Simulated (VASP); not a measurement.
# Cs2NaScBr6 (Fm-3m) in VASP: single point with PBEsol

Aim: the single point of Cs2NaScBr6 with PBEsol.

Program: VASP 6.6.1. These are calculated values, not measurements. Logs are shortened: lines on timing, memory, paths and dates and some standing lists are left out, and cuts for length are marked.

## (1) The cell of the first run

The structure is cubic, space group Fm-3m (No. 225). Conventional cell: a = 11.275 Å, b = 11.275 Å, c = 11.275 Å, α = 90.00°, β = 90.00°, γ = 90.00°. Cs (site symmetry -43m) has 12 Br at 3.99 Å and 4 Sc at 4.88 Å and 4 Na at 4.88 Å within 5.2 Å. Within 3.9 Å of Na (site symmetry m-3m) lie 6 Br at 2.97 Å. Within 3.5 Å of Sc (site symmetry m-3m) lie 6 Br at 2.67 Å. Br (site symmetry 4mm) has 1 Sc at 2.67 Å and 1 Na at 2.97 Å within 3.5 Å.

## (2) Single point, PBEsol

INCAR reads:

```
ALGO = Normal
EDIFF = 1E-6
ENCUT = 520
GGA = PS
ISIF = 2
ISMEAR = 0
LASPH = True
LCHARG = True
LELF = True
LREAL = False
LVHAR = True
LWAVE = False
NBANDS = 50
NELM = 100
PREC = Accurate
SIGMA = 0.01
```

KPOINTS reads:

```
k-points
0
Gamma
  4 4 4
```

POSCAR reads:

```
Cs2NaScBr6
1.0
    7.9726370000      0.0000000000      0.0000000000
    3.9863185000      6.9045061772      0.0000000000
    3.9863185000      2.3015020591      6.5096308515
Cs Na Sc Br
2 1 1 6
Direct
    0.7500000000      0.7500000000      0.7500000000
    0.2500000000      0.2500000000      0.2500000000
    0.5000000000      0.5000000000      0.5000000000
    0.0000000000      0.0000000000      0.0000000000
    0.7631700000      0.2368300000      0.2368300000
    0.2368300000      0.2368300000      0.7631700000
    0.2368300000      0.7631700000      0.7631700000
    0.2368300000      0.7631700000      0.2368300000
    0.7631700000      0.2368300000      0.7631700000
    0.7631700000      0.7631700000      0.2368300000
```

Potentials or basis: VASP PAW PBE potentials, release 64 (Cs_sv, Na_pv, Sc_sv, Br).

On the command line:

```bash
$ cat potpaw_PBE.64/Cs_sv/POTCAR potpaw_PBE.64/Na_pv/POTCAR potpaw_PBE.64/Sc_sv/POTCAR potpaw_PBE.64/Br/POTCAR > POTCAR
$ mpirun -np 1 vasp_std > vasp.out
```

OUTCAR:

```text
EDIFF = 1E-6
   ENCUT = 520
   GGA = PS
   ISIF = 2
   ISMEAR = 0
   LASPH = True
   LREAL = False
   NELM = 100
   PREC = Accurate

 ion  position               nearest neighbor table
   1  0.750  0.750  0.750-
   2  0.250  0.250  0.250-
   3  0.500  0.500  0.500-
   4  0.000  0.000  0.000-   6 2.67   8 2.67   9 2.67  10 2.67   7 2.67   5 2.67
   5  0.763  0.237  0.237-   4 2.67
   6  0.237  0.237  0.763-   4 2.67
   7  0.237  0.763  0.763-   4 2.67
   8  0.237  0.763  0.237-   4 2.67
   9  0.763  0.237  0.763-   4 2.67
  10  0.763  0.763  0.237-   4 2.67

  LATTYP: Found a face centered cubic cell.
 ALAT       =    11.2750113733

  Lattice vectors:

 A1 = (   7.9726370000,   0.0000000000,   0.0000000000)
 A2 = (   3.9863185000,   6.9045061772,   0.0000000000)
 A3 = (   3.9863185000,   2.3015020591,   6.5096308515)

Analysis of symmetry for initial positions (statically):
=====================================================================
 Subroutine PRICEL returns:
 Original cell was already a primitive cell.

 Routine SETGRP: Setting up the symmetry group for a
 face centered cubic supercell.

 Subroutine GETGRP returns: Found 48 space group operations
 (whereof 48 operations were pure point group operations)
 out of a pool of 48 trial point group operations.

The static configuration has the point symmetry O_h .

Analysis of symmetry for dynamics (positions and initial velocities):
=====================================================================
 Subroutine PRICEL returns:
 Original cell was already a primitive cell.

 Routine SETGRP: Setting up the symmetry group for a
 face centered cubic supercell.

 Subroutine GETGRP returns: Found 48 space group operations
 (whereof 48 operations were pure point group operations)
 out of a pool of 48 trial point group operations.

The dynamic configuration has the point symmetry O_h .

 Subroutine INISYM returns: Found 48 space group operations
 (whereof 48 operations are pure point group operations),
 and found     1 'primitive' translations

----------------------------------------------------------------------------------------

                                     Primitive cell

  volume of cell :     358.3364

  direct lattice vectors                    reciprocal lattice vectors
     7.972637000  0.000000000  0.000000000     0.125429014 -0.072416475 -0.051206181
     3.986318500  6.904506177  0.000000000     0.000000000  0.144832950 -0.051206181
     3.986318500  2.301502059  6.509630851     0.000000000  0.000000000  0.153618542

  length of vectors
     7.972637000  7.972637000  7.972637000     0.153618542  0.153618542  0.153618542

  position of ions in fractional coordinates (direct lattice)
     0.750000000  0.750000000  0.750000000
     0.250000000  0.250000000  0.250000000
     0.500000000  0.500000000  0.500000000
     0.000000000  0.000000000  0.000000000
     0.763170000  0.236830000  0.236830000
     0.236830000  0.236830000  0.763170000
     0.236830000  0.763170000  0.763170000
     0.236830000  0.763170000  0.236830000
     0.763170000  0.236830000  0.763170000
     0.763170000  0.763170000  0.236830000

  ion indices of the primitive-cell ions
   primitive index   ion index
                 1           1
                 2           2
                 3           3
                 4           4
                 5           5
                 6           6
                 7           7
                 8           8
                 9           9
                10          10

----------------------------------------------------------------------------------------

 KPOINTS: k-points

Automatic generation of k-mesh.
 Grid dimensions read from file:
 generate k-points for:    4    4    4

 Generating k-lattice:

  Cartesian coordinates                     Fractional coordinates (reciprocal lattice)
     0.031357254 -0.018104119 -0.012801545     0.250000000  0.000000000 -0.000000000
     0.000000000  0.036208238 -0.012801545     0.000000000  0.250000000 -0.000000000
     0.000000000  0.000000000  0.038404635     0.000000000  0.000000000  0.250000000

  Length of vectors
     0.038404635  0.038404635  0.038404635

  Shift w.r.t. Gamma in fractional coordinates (k-lattice)
     0.000000000  0.000000000  0.000000000

 Subroutine IBZKPT returns following result:
 ===========================================

 Found      8 irreducible k-points:

 Following reciprocal coordinates:
            Coordinates               Weight
  0.000000  0.000000  0.000000      1.000000
  0.250000  0.000000  0.000000      8.000000
  0.500000  0.000000  0.000000      4.000000
  0.250000  0.250000  0.000000      6.000000
  0.500000  0.250000  0.000000     24.000000
 -0.250000  0.250000  0.000000     12.000000
  0.500000  0.500000  0.000000      3.000000
 -0.250000  0.500000  0.250000      6.000000
   k-points           NKPTS =      8   k-points in BZ     NKDIM =      8   number of bands    NBANDS=     50
   number of dos      NEDOS =    301   number of ions     NIONS =     10
   total plane-waves  NPLWV = 216000
   dimension x,y,z NGX =    60 NGY =   60 NGZ =   60
   dimension x,y,z NGXF=   120 NGYF=  120 NGZF=  120
   ions per type =               2   1   1   6
   NGX,Y,Z   is equivalent  to a cutoff of  12.51, 12.51, 12.51 a.u.
   NGXF,Y,Z  is equivalent  to a cutoff of  25.02, 25.02, 25.02 a.u.
 SYSTEM =  unknown system
   PREC   = accura    normal or accurate (medium, high low for compatibility)
   ISTART =      0    job   : 0-new  1-cont  2-samecut
   ICHARG =      2    charge: 1-file 2-atom 10-const
   ISPIN  =      1    spin polarized calculation?
   LNONCOLLINEAR =      F non collinear calculations
   LSORBIT =      F    spin-orbit coupling
   LASPH  =      T    aspherical Exc in radial PAW
   ENCUT  =  520.0 eV  38.22 Ry    6.18 a.u.  14.82 14.82 14.82*2*pi/ulx,y,z
   NELM   =    100;   NELMIN=  2; NELMDL= -5     # of ELM steps
   EDIFF  = 0.1E-05   stopping-criterion for ELM
   LREAL  =      F    real-space projection
   EDIFFG = 0.1E-04   stopping-criterion for IOM
   NSW    =      0    number of steps for IOM
   IBRION =     -1    ionic relax: 0-MD 1-quasi-New 2-CG
   NFREE  =      0    steps in history (QN), initial steepest desc. (CG)
   ISIF   =      2    stress and relaxation
   ISYM   =      2    0-nonsym 1-usesym 2-fastsym
   POTIM  = 0.5000    time-step for ionic-motion
   TEBEG  =    0.0;   TEEND  =   0.0 temperature during run
   PSTRESS=    0.0 pullay stress
   NELECT =      78.0000    total number of electrons
   NUPDOWN=      -1.0000    fix difference up-down
   EMIN   =  10.00;   EMAX   =-10.00  energy-range for DOS
   EFERMI =   0.00;   METHOD = LEGACY
   ISMEAR =     0;   SIGMA  =   0.01  broadening in eV -4-tet -1-fermi 0-gaus
   EFERMI_NEDOS =   21; number of points for ismear=-14 and -15
   IALGO  =     38    algorithm
   IMIX   =      4    mixing-type and parameters
     AMIX     =   0.40;   BMIX     =  1.00
     AMIX_MAG =   1.60;   BMIX_MAG =  1.00
  volume/ion in A,a.u.               =      35.83       241.82
  Fermi-wavevector in a.u.,A,eV,Ry     =   0.984788  1.860979 13.195028  0.969807
  Thomas-Fermi vector in A             =   2.116047
   LORBIT       =      0    0 simple, 1 ext, 2 COOP (PROOUT), +10 PAW based schemes
   GGA     = PS    functional components
   LHFCALC =     F    Hartree Fock is set to
   AEXX    =    0.0000 exact exchange contribution
   IVDW    =     0    specifies the selected vdW correction
   LEPSILON=     F    determine dielectric tensor
   LRPA    =     F    only Hartree local field effects (RPA)
 non-spin polarized calculation
 Gauss-broadening in eV      SIGMA  =   0.01
  energy-cutoff  :      520.00
  volume of cell :      358.34
 maximum number of plane-waves:      9684
   NGX = 29   NGY = 29   NGZ = 29

 number of electron      77.9999995 magnetization

 Free energy of the ion-electron system (eV)
  ---------------------------------------------------
  ext. energy  EPLUGINS =         0.00000000
  ---------------------------------------------------
  free energy    TOTEN  =       -38.63614851 eV

  energy without entropy =      -38.63614851  energy(sigma->0) =      -38.63614851

 E-fermi :  -0.4711     XC(G=0):  -7.9598

 val. band max:       -0.6410333012   @ k =   0.0000   0.0000   0.0000
 cond. band min:       2.4410699069   @ k =   0.5000   0.5000   0.0000
 fundamental gap:      3.0821032081
 Fermi energy:        -0.4711380336

 k-point     1 :       0.0000    0.0000    0.0000
  band No.  band energies     occupation
      1     -49.3926      2.00000
      2     -28.0740      2.00000
      3     -28.0740      2.00000
      4     -28.0740      2.00000
      5     -22.6943      2.00000
      6     -22.6943      2.00000
[... 42 lines left out ...]
     49       5.2122      0.00000
     50       5.2123      0.00000

 k-point     2 :       0.2500    0.0000    0.0000
  band No.  band energies     occupation
      1     -49.3926      2.00000
      2     -28.0740      2.00000
      3     -28.0740      2.00000
      4     -28.0740      2.00000
      5     -22.6943      2.00000
      6     -22.6943      2.00000
[... 42 lines left out ...]
     49       5.6031      0.00000
     50       5.7345      0.00000

 k-point     3 :       0.5000    0.0000    0.0000
  band No.  band energies     occupation
      1     -49.3926      2.00000
      2     -28.0740      2.00000
      3     -28.0740      2.00000
      4     -28.0740      2.00000
      5     -22.6943      2.00000
      6     -22.6943      2.00000
[... 254 lines left out ...]
     49       6.3686      0.00000
     50       6.7583      0.00000

 k-point     8 :      -0.2500    0.5000    0.2500
  band No.  band energies     occupation
      1     -49.3926      2.00000
      2     -28.0740      2.00000
      3     -28.0740      2.00000
      4     -28.0740      2.00000
      5     -22.6943      2.00000
      6     -22.6943      2.00000
[... 42 lines left out ...]
     49       6.4280      0.00000
     50       6.4746      0.00000

------------------------ aborting loop because EDIFF is reached ----------------------------------------

  FORCE on cell =-STRESS in cart. coord.  units (eV):
  Direction    XX          YY          ZZ          XY          YZ          ZX
  --------------------------------------------------------------------------------------
  -------------------------------------------------------------------------------------
  Total       -3.0646739     -3.0646739     -3.0646739      0.0000000     -0.0000000      0.0000000
  in kB      -13.7026281    -13.7026281    -13.7026281      0.0000000     -0.0000000      0.0000000
  external PRESSURE =     -13.7026281 kB  Pullay stress =       0.0000000 kB

 VOLUME and BASIS-vectors are now :
 -----------------------------------------------------------------------------
  energy-cutoff  :      520.00
  volume of cell :      358.34
      direct lattice vectors                 reciprocal lattice vectors
     7.972637000  0.000000000  0.000000000     0.125429014 -0.072416475 -0.051206181
     3.986318500  6.904506177  0.000000000     0.000000000  0.144832950 -0.051206181
     3.986318500  2.301502059  6.509630851     0.000000000  0.000000000  0.153618542

 POSITION                                       TOTAL-FORCE (eV/Angst)
 -----------------------------------------------------------------------------------
     11.95896      6.90451      4.88222        -0.000000     -0.000000     -0.000000
      3.98632      2.30150      1.62741        -0.000000     -0.000000      0.000000
      7.97264      4.60300      3.25482        -0.000000     -0.000000      0.000000
      0.00000      0.00000      0.00000        -0.000000     -0.000000      0.000000
      7.97264      2.18026      1.54168        -0.000000     -0.122634     -0.086715
      5.87448      3.39163      4.96795        -0.106204     -0.061317      0.086715
      7.97264      7.02575      4.96795        -0.000000      0.122634      0.086715
      5.87448      5.81438      1.54168        -0.106204      0.061317     -0.086715
     10.07080      3.39163      4.96795         0.106204     -0.061317      0.086715
     10.07080      5.81438      1.54168         0.106204      0.061317     -0.086715
 -----------------------------------------------------------------------------------
    total drift:                                0.000000      0.000000      0.000000

  FREE ENERGIE OF THE ION-ELECTRON SYSTEM (eV)
  ---------------------------------------------------
  free  energy   TOTEN  =       -38.6361485122 eV

  energy  without entropy=      -38.6361485122  energy(sigma->0) =      -38.63614851
```

Wall time 2.9 min (1 thread of Oxide Virtual Turin-like, shared host); peak memory 0.54 GiB.

Results:

```yaml
Free_energy: -38.6361 eV
Pressure: -1.4 GPa
Largest_force: 0.150 eV/Å
Band_gap_on_the_k_mesh: 3.08 eV (least direct gap 3.10 eV)
```

Forces on the atoms (eV/Å):
```
Cs   0.000  0.000  0.000
Cs   0.000  0.000  0.000
Na   0.000  0.000  0.000
Sc   0.000  0.000  0.000
Br   0.000 -0.123 -0.087
Br  -0.106 -0.061  0.087
Br   0.000  0.123  0.087
Br  -0.106  0.061 -0.087
Br   0.106 -0.061  0.087
Br   0.106  0.061 -0.087
```

Levels at points of the mesh, in eV from the valence-band top:
```
           k point  band 37  band 38  band 39  band 40  band 41  band 42
(0.00, 0.00, 0.00)     0.00     0.00     0.00     3.10     3.10     3.10
(0.50, 0.00, 0.00)    -0.31    -0.31    -0.22     3.15     3.23     3.23
(0.50, 0.50, 0.00)    -0.47    -0.47    -0.02     3.08     3.36     3.36
```

Caveat: the PAW data sets were made with another functional, which shifts forces and pressure a little; spin-orbit coupling is left out, which moves the levels of the heavy elements. A k mesh can miss the band edges.
